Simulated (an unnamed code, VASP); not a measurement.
## Two plane-wave programs on Si16CO

```
CELL_PARAMETERS angstrom
7.70216 0.00000 0.00000
0.00000 6.36468 0.00000
0.00000 0.00000 22.25254
ATOMIC_POSITIONS crystal
Si 0.00000 0.93707 0.17975
Si 0.50000 0.93707 0.17975
Si 0.00000 0.56293 0.17975
Si 0.50000 0.56293 0.17975
Si 0.25000 0.43707 0.22971
Si 0.75000 0.43707 0.22971
Si 0.25000 0.06293 0.22971
Si 0.75000 0.06293 0.22971
Si 0.25000 0.93330 0.33026
Si 0.75000 0.93330 0.33026
Si 0.25000 0.56670 0.33026
Si 0.75000 0.56670 0.33026
Si 0.00000 0.42599 0.37086
Si 0.50000 0.42599 0.37086
Si 0.00000 0.07401 0.37086
Si 0.50000 0.07401 0.37086
C 0.16667 0.30866 0.42434
O 0.20042 0.33225 0.47469
```

Alike in both runs: task single point; functional PBE; k mesh 4 × 4 × 1; occupations gaussian, width 0.05 eV; no spin polarisation.

|  | VASP | unnamed code |
| --- | --- | --- |
| version | VASP 6.6.1 | unnamed code |
| potentials or method | VASP PAW PBE potentials, release 64 (Si, C, O) | scalar-relativistic, plane waves, PAW |
| plane-wave cutoff (eV) | 520 | 420 |
| valence electrons in the cell | 74 | 74 |

The unnamed code gave:

- gap on the k mesh at the Fermi level (eV): none
- rms of the force components (eV/Å): 0.475

**Question.** What did VASP give for the same quantities?

**Answer.** gap on the k mesh at the Fermi level (eV): none; rms of the force components (eV/Å): 0.543.

Atom by atom the forces differ by 0.152 eV/Å (rms over components). A gap of «none» marks a metal or a gap that the smearing closes.

Cost of the runs:

- unnamed code: 74 s of wall time on 1 thread of an Arm Neoverse V1, started by `dft run input.yaml --threads 1 --pin off --max-ram 3072MiB --backend cpu --events-out ev --progress --plain --runs-dir out`.

Each run was timed once on a shared host, so it is rough. A run may also have computed things that aren't shown. The unnamed code was a development build.
